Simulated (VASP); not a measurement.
# SrTiO3 (Pm-3m) in VASP: settings compared

The runs below take SrTiO3 through single point, with PBE+U, PBE-based global hybrid with 35 % exact exchange.

All numbers are computed with VASP 6.6.1; they aren't measurements. Logs are shortened: lines on timing, memory, paths and dates and some standing lists are left out, and cuts for length are marked.

## 1. The cell of the first run

It takes space group Pm-3m (No. 221, cubic). Conventional cell: a = 3.905 Å, b = 3.905 Å, c = 3.905 Å, α = 90.00°, β = 90.00°, γ = 90.00°. Within 3.6 Å of Sr (site symmetry m-3m) lie 12 O at 2.76 Å and 8 Ti at 3.38 Å. Within 2.6 Å of Ti (site symmetry m-3m) lie 6 O at 1.95 Å. Within 2.6 Å of O (site symmetry 4/mmm) lie 2 Ti at 1.95 Å.

## 2. Single point, PBE+U

File INCAR:

```
PREC = Accurate
ENCUT = 520
EDIFF = 1E-6
ISMEAR = 0
SIGMA = 0.01
LREAL = False
LASPH = True
NELM = 150
ALGO = Normal
ISIF = 2
LWAVE = False
LCHARG = False
LMAXMIX = 4
LDAU = True
LDAUTYPE = 2
LDAUL = -1 2 -1
LDAUU = 0 6 0
LDAUJ = 0 0 0
LDAUPRINT = 1
GGA = PE
NBANDS = 28
LUSENCCL = False
```

File KPOINTS:

```
Automatic mesh
0
Gamma
  4 4 4
```

File POSCAR:

```
SrTiO3
1.0
    3.9052800000      0.0000000000      0.0000000000
    0.0000000000      3.9052800000      0.0000000000
    0.0000000000      0.0000000000      3.9052800000
Sr Ti O
1 1 3
Direct
    0.5000000000      0.5000000000      0.5000000000
    0.0000000000      0.0000000000      0.0000000000
    0.5000000000      0.0000000000      0.0000000000
    0.0000000000      0.5000000000      0.0000000000
    0.0000000000      0.0000000000      0.5000000000
```

Potentials or basis: VASP PAW PBE potentials, release 64 (Sr_sv, Ti_sv, O).

On the command line:

```console
$ cat potpaw_PBE.64/Sr_sv/POTCAR potpaw_PBE.64/Ti_sv/POTCAR potpaw_PBE.64/O/POTCAR > POTCAR
$ mpirun -np 1 vasp_std > vasp.out
```

OUTCAR:

```text
PREC = Accurate
   ENCUT = 520
   EDIFF = 1E-6
   ISMEAR = 0
   LREAL = False
   LASPH = True
   NELM = 150
   ISIF = 2
   GGA = PE

 ion  position               nearest neighbor table
   1  0.500  0.500  0.500-   3 2.76   4 2.76   5 2.76   3 2.76   4 2.76   3 2.76   5 2.76   3 2.76
                             4 2.76   5 2.76   4 2.76   5 2.76   2 3.38   2 3.38   2 3.38   2 3.38
   2  0.000  0.000  0.000-   3 1.95   4 1.95   5 1.95   5 1.95   4 1.95   3 1.95   1 3.38   1 3.38
                             1 3.38   1 3.38   1 3.38   1 3.38   1 3.38   1 3.38
   3  0.500  0.000  0.000-   2 1.95   2 1.95   1 2.76   1 2.76   1 2.76   1 2.76
   4  0.000  0.500  0.000-   2 1.95   2 1.95   1 2.76   1 2.76   1 2.76   1 2.76
   5  0.000  0.000  0.500-   2 1.95   2 1.95   1 2.76   1 2.76   1 2.76   1 2.76

  LATTYP: Found a simple cubic cell.
 ALAT       =     3.9052800000

  Lattice vectors:

 A1 = (   3.9052800000,   0.0000000000,   0.0000000000)
 A2 = (   0.0000000000,   3.9052800000,   0.0000000000)
 A3 = (   0.0000000000,   0.0000000000,   3.9052800000)

Analysis of symmetry for initial positions (statically):
=====================================================================
 Subroutine PRICEL returns:
 Original cell was already a primitive cell.

 Routine SETGRP: Setting up the symmetry group for a
 simple cubic supercell.

 Subroutine GETGRP returns: Found 48 space group operations
 (whereof 48 operations were pure point group operations)
 out of a pool of 48 trial point group operations.

The static configuration has the point symmetry O_h .

Analysis of symmetry for dynamics (positions and initial velocities):
=====================================================================
 Subroutine PRICEL returns:
 Original cell was already a primitive cell.

 Routine SETGRP: Setting up the symmetry group for a
 simple cubic supercell.

 Subroutine GETGRP returns: Found 48 space group operations
 (whereof 48 operations were pure point group operations)
 out of a pool of 48 trial point group operations.

The dynamic configuration has the point symmetry O_h .

 Subroutine INISYM returns: Found 48 space group operations
 (whereof 48 operations are pure point group operations),
 and found     1 'primitive' translations

----------------------------------------------------------------------------------------

                                     Primitive cell

  volume of cell :      59.5603

  direct lattice vectors                    reciprocal lattice vectors
     3.905280000  0.000000000  0.000000000     0.256063586  0.000000000  0.000000000
     0.000000000  3.905280000  0.000000000     0.000000000  0.256063586  0.000000000
     0.000000000  0.000000000  3.905280000     0.000000000  0.000000000  0.256063586

  length of vectors
     3.905280000  3.905280000  3.905280000     0.256063586  0.256063586  0.256063586

  position of ions in fractional coordinates (direct lattice)
     0.500000000  0.500000000  0.500000000
     0.000000000  0.000000000  0.000000000
     0.500000000  0.000000000  0.000000000
     0.000000000  0.500000000  0.000000000
     0.000000000  0.000000000  0.500000000

  ion indices of the primitive-cell ions
   primitive index   ion index
                 1           1
                 2           2
                 3           3
                 4           4
                 5           5

----------------------------------------------------------------------------------------

 KPOINTS: Automatic mesh

Automatic generation of k-mesh.
 Grid dimensions read from file:
 generate k-points for:    4    4    4

 Generating k-lattice:

  Cartesian coordinates                     Fractional coordinates (reciprocal lattice)
[... 39 lines left out ...]
   ISPIN  =      1    spin polarized calculation?
   LNONCOLLINEAR =      F non collinear calculations
   LSORBIT =      F    spin-orbit coupling
   LASPH  =      T    aspherical Exc in radial PAW
   ENCUT  =  520.0 eV  38.22 Ry    6.18 a.u.   7.26  7.26  7.26*2*pi/ulx,y,z
   NELM   =    150;   NELMIN=  2; NELMDL= -5     # of ELM steps
   EDIFF  = 0.1E-05   stopping-criterion for ELM
   LREAL  =      F    real-space projection
   EDIFFG = 0.1E-04   stopping-criterion for IOM
   NSW    =      0    number of steps for IOM
   IBRION =     -1    ionic relax: 0-MD 1-quasi-New 2-CG
   NFREE  =      0    steps in history (QN), initial steepest desc. (CG)
   ISIF   =      2    stress and relaxation
   ISYM   =      2    0-nonsym 1-usesym 2-fastsym
   POTIM  = 0.5000    time-step for ionic-motion
   TEBEG  =    0.0;   TEEND  =   0.0 temperature during run
   PSTRESS=    0.0 pullay stress
   NELECT =      40.0000    total number of electrons
   NUPDOWN=      -1.0000    fix difference up-down
   EMIN   =  10.00;   EMAX   =-10.00  energy-range for DOS
   EFERMI =   0.00;   METHOD = LEGACY
   ISMEAR =     0;   SIGMA  =   0.01  broadening in eV -4-tet -1-fermi 0-gaus
   EFERMI_NEDOS =   21; number of points for ismear=-14 and -15
   IALGO  =     38    algorithm
   IMIX   =      4    mixing-type and parameters
     AMIX     =   0.40;   BMIX     =  1.00
     AMIX_MAG =   1.60;   BMIX_MAG =  1.00
  volume/ion in A,a.u.               =      11.91        80.39
  Fermi-wavevector in a.u.,A,eV,Ry     =   1.433648  2.709203 27.964703  2.055348
  Thomas-Fermi vector in A             =   2.553143
   LORBIT       =      0    0 simple, 1 ext, 2 COOP (PROOUT), +10 PAW based schemes
 LDA+U is selected, type is set to LDAUTYPE =  2
   angular momentum for each species LDAUL =    -1    2   -1
   U (eV)           for each species LDAUU =   0.0  6.0  0.0
   J (eV)           for each species LDAUJ =   0.0  0.0  0.0
   GGA     = PE    functional components
   LHFCALC =     F    Hartree Fock is set to
   AEXX    =    0.0000 exact exchange contribution
   IVDW    =     0    specifies the selected vdW correction
   LEPSILON=     F    determine dielectric tensor
   LRPA    =     F    only Hartree local field effects (RPA)
 non-spin polarized calculation
 Gauss-broadening in eV      SIGMA  =   0.01
  energy-cutoff  :      520.00
  volume of cell :       59.56
 maximum number of plane-waves:      1628
 NGX is ok and might be reduce to    30
   NGX = 15   NGY = 15   NGZ = 15

atom =   2  type =  2  l = 2

 onsite density matrix

spin component  1

  0.0948 -0.0000 -0.0000 -0.0000 -0.0000
 -0.0000  0.0948 -0.0000 -0.0000 -0.0000
 -0.0000 -0.0000  0.2492 -0.0000 -0.0000
 -0.0000 -0.0000 -0.0000  0.0948  0.0000
 -0.0000 -0.0000 -0.0000  0.0000  0.2492

spin component  2

  0.0948 -0.0000 -0.0000 -0.0000 -0.0000
 -0.0000  0.0948 -0.0000 -0.0000 -0.0000
 -0.0000 -0.0000  0.2492 -0.0000 -0.0000
 -0.0000 -0.0000 -0.0000  0.0948  0.0000
 -0.0000 -0.0000 -0.0000  0.0000  0.2492

 occupancies and eigenvectors

  o =  0.0948  v =  0.0000 -0.9478 -0.0000 -0.3188 -0.0000  0.0000  0.0000  0.0000  0.0000  0.0000      0.0000  0.0000  0.0000  0.0000  0.0000  0.0000  0.0000  0.0000  0.0000  0.0000
  o =  0.0948  v =  0.0000  0.0000  0.0000  0.0000  0.0000  0.0000 -0.9478 -0.0000 -0.3188 -0.0000      0.0000  0.0000  0.0000  0.0000  0.0000  0.0000  0.0000  0.0000  0.0000  0.0000
  o =  0.0948  v =  0.0000  0.0000  0.0000  0.0000  0.0000  0.0000  0.3188 -0.0000 -0.9478 -0.0000      0.0000  0.0000  0.0000  0.0000  0.0000  0.0000  0.0000  0.0000  0.0000  0.0000
  o =  0.0948  v =  0.0000  0.3188 -0.0000 -0.9478 -0.0000  0.0000  0.0000  0.0000  0.0000  0.0000      0.0000  0.0000  0.0000  0.0000  0.0000  0.0000  0.0000  0.0000  0.0000  0.0000
  o =  0.0948  v =  0.0000  0.0000  0.0000  0.0000  0.0000  1.0000  0.0000  0.0000  0.0000  0.0000      0.0000  0.0000  0.0000  0.0000  0.0000  0.0000  0.0000  0.0000  0.0000  0.0000
  o =  0.0948  v =  1.0000  0.0000  0.0000  0.0000  0.0000  0.0000  0.0000  0.0000  0.0000  0.0000      0.0000  0.0000  0.0000  0.0000  0.0000  0.0000  0.0000  0.0000  0.0000  0.0000
  o =  0.2492  v =  0.0000  0.0000 -1.0000  0.0000 -0.0041  0.0000  0.0000  0.0000  0.0000  0.0000      0.0000  0.0000  0.0000  0.0000  0.0000  0.0000  0.0000  0.0000  0.0000  0.0000
  o =  0.2492  v =  0.0000  0.0000  0.0000  0.0000  0.0000  0.0000  0.0000 -1.0000  0.0000 -0.0041      0.0000  0.0000  0.0000  0.0000  0.0000  0.0000  0.0000  0.0000  0.0000  0.0000
  o =  0.2492  v =  0.0000 -0.0000 -0.0041 -0.0000  1.0000  0.0000  0.0000  0.0000  0.0000  0.0000      0.0000  0.0000  0.0000  0.0000  0.0000  0.0000  0.0000  0.0000  0.0000  0.0000
  o =  0.2492  v =  0.0000  0.0000  0.0000  0.0000  0.0000  0.0000 -0.0000 -0.0041 -0.0000  1.0000      0.0000  0.0000  0.0000  0.0000  0.0000  0.0000  0.0000  0.0000  0.0000  0.0000

 number of electron      40.0000005 magnetization

 Free energy of the ion-electron system (eV)
  ---------------------------------------------------
  ext. energy  EPLUGINS =         0.00000000
  ---------------------------------------------------
  free energy    TOTEN  =       -36.02895985 eV

  energy without entropy =      -36.02895985  energy(sigma->0) =      -36.02895985

 E-fermi :   4.4747     XC(G=0): -11.2811

 val. band max:        4.3694606182   @ k =   0.5000   0.5000   0.5000
 cond. band min:       7.0286328794   @ k =   0.0000   0.0000   0.0000
 fundamental gap:      2.6591722612
 Fermi energy:         4.4747397397

 k-point     1 :       0.0000    0.0000    0.0000
  band No.  band energies     occupation
      1     -53.6619      2.00000
      2     -29.8338      2.00000
      3     -29.8338      2.00000
      4     -29.8338      2.00000
      5     -28.4197      2.00000
      6     -13.1577      2.00000
[... 299 lines left out ...]
     27      12.6986      0.00000
     28      12.6986      0.00000

------------------------ aborting loop because EDIFF is reached ----------------------------------------

  FORCE on cell =-STRESS in cart. coord.  units (eV):
  Direction    XX          YY          ZZ          XY          YZ          ZX
  --------------------------------------------------------------------------------------
  -------------------------------------------------------------------------------------
  Total        4.0301433      4.0301433      4.0301433     -0.0000000     -0.0000000      0.0000000
  in kB      108.4112972    108.4112972    108.4112972     -0.0000000     -0.0000000      0.0000000
  external PRESSURE =     108.4112972 kB  Pullay stress =       0.0000000 kB

 VOLUME and BASIS-vectors are now :
 -----------------------------------------------------------------------------
  energy-cutoff  :      520.00
  volume of cell :       59.56
      direct lattice vectors                 reciprocal lattice vectors
     3.905280000  0.000000000  0.000000000     0.256063586  0.000000000  0.000000000
     0.000000000  3.905280000  0.000000000     0.000000000  0.256063586  0.000000000
     0.000000000  0.000000000  3.905280000     0.000000000  0.000000000  0.256063586

 POSITION                                       TOTAL-FORCE (eV/Angst)
 -----------------------------------------------------------------------------------
      1.95264      1.95264      1.95264         0.000000      0.000000      0.000000
      0.00000      0.00000      0.00000         0.000000      0.000000      0.000000
      1.95264      0.00000      0.00000         0.000000      0.000000      0.000000
      0.00000      1.95264      0.00000         0.000000      0.000000      0.000000
      0.00000      0.00000      1.95264         0.000000      0.000000      0.000000
 -----------------------------------------------------------------------------------
    total drift:                                0.000000     -0.000000      0.000000

  FREE ENERGIE OF THE ION-ELECTRON SYSTEM (eV)
  ---------------------------------------------------
  free  energy   TOTEN  =       -36.0289598467 eV

  energy  without entropy=      -36.0289598467  energy(sigma->0) =      -36.02895985
```

Wall time 14 s (1 × NVIDIA H100 80GB with 1 thread of AMD EPYC 7R13 (Zen 3), shared host); peak memory 1.2 GiB.

What came out:

| Property | Result |
| --- | --- |
| Free energy | -36.0290 eV |
| Pressure | 10.8 GPa |
| Band gap on the k mesh | 2.66 eV (least direct gap 3.11 eV) |

Eigenvalues of the final occupation matrices:
```csv
site,spin,trace,eigenvalues
site 2 d,1,0.78,0.09 0.09 0.09 0.25 0.25
site 2 d,2,0.78,0.09 0.09 0.09 0.25 0.25
```

Caveat: the cell stands under pressure.

(Continued in part 2 of 2.)
